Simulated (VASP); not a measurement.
A run of VASP 6.6.1 is set up as follows.

INCAR

```
  PREC = Accurate
  ENCUT = 520
  EDIFF = 1E-6
  ISMEAR = 1
  SIGMA = 0.15
  LREAL = False
  LASPH = True
  NELM = 80
  ALGO = Normal
  ISIF = 2
  LWAVE = False
  LCHARG = False
  GGA = PE
  NBANDS = 36
```

Contents of KPOINTS:

```
Automatic mesh
0
Gamma
  3 3 3
```

The input POSCAR:

```
Sn2P5
1.0
    3.6909297100      2.1309594300      3.5057649000
   -3.6909297100      2.1309594300      3.5057649000
    0.0000000000     -4.2619183500      3.5057652000
P Sn
5 2
Direct
    0.8292207055      0.2567389283      0.7889315670
    0.8284800508      0.7926481574      0.1920375698
    0.1674297817      0.7690749428     -0.1053662669
    0.7654231268      0.1895113195      0.1903188885
    0.2260672788      0.1542991822      0.7864595757
    0.2633089397      0.3487768367      0.2397223206
    0.7310951822      0.7416320938      0.7029365254
```

Potentials or basis: VASP PAW PBE potentials, release 64 (P, Sn_d).

Command:

```sh
$ cat potpaw_PBE.64/P/POTCAR potpaw_PBE.64/Sn_d/POTCAR > POTCAR
$ mpirun -np 1 vasp_std > vasp.out
```

**Question.** Estimate the pressure.

**Answer.** 0.2 GPa.

**Question.** Predict the band gap on the k mesh.

**Answer.** None (metal or under the smearing width).

Forces in eV/Å, atoms in the order of the input:
```
P    0.037 -0.047  0.015
P   -0.043  0.037  0.022
P   -0.026  0.016  0.021
P    0.021  0.012 -0.045
P    0.000 -0.021 -0.027
Sn   0.009 -0.002 -0.008
Sn   0.003  0.006  0.022
```

Caveat: the k mesh is coarse (spacing up to 0.38 Å⁻¹), so the values aren't converged.

Time and hardware: the PBE single point behind this (7 atoms in its input) needed 1.9 min of wall time on one MPI rank of AMD EPYC 7R43 (Zen 3). The host was shared, so the time is rough.
